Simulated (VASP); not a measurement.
Method: SCAN meta-GGA, VASP's PBE PAW potentials (set 64) (plane waves; VASP). For the first row: Run with 520 eV cut-off, 15×15×15 Γ-centred mesh, first-order Methfessel-Paxton smearing of 0.10 eV, potentials Au.

```json
[
 {"system": "Au (fcc)", "energy (eV/atom)": "-69.1934"},
 {"system": "Au atom", "energy (eV/atom)": "-65.6391"}
]
```

Atoms are spin-polarised in a large box without symmetry, with the spin fixed by Hund's rule, and may not be in the lowest state of each functional; no zero-point energy is added.  Spin-orbit coupling is left out, which shifts such energies by up to tenths of an eV for the heavy elements here.

The cohesive energy of Au is the energy of the free atom less that of the crystal per atom: -65.6391 − (-69.1934) = 3.554 eV/atom. Measured: 3.830 eV/atom at 0 K (as given by Daniel Mejia-Rodriguez et al., Physical Review B (2018), arXiv:1807.09216; static lattice: zero-point vibration energy added).

The crystal is elemental Au in the fcc structure.
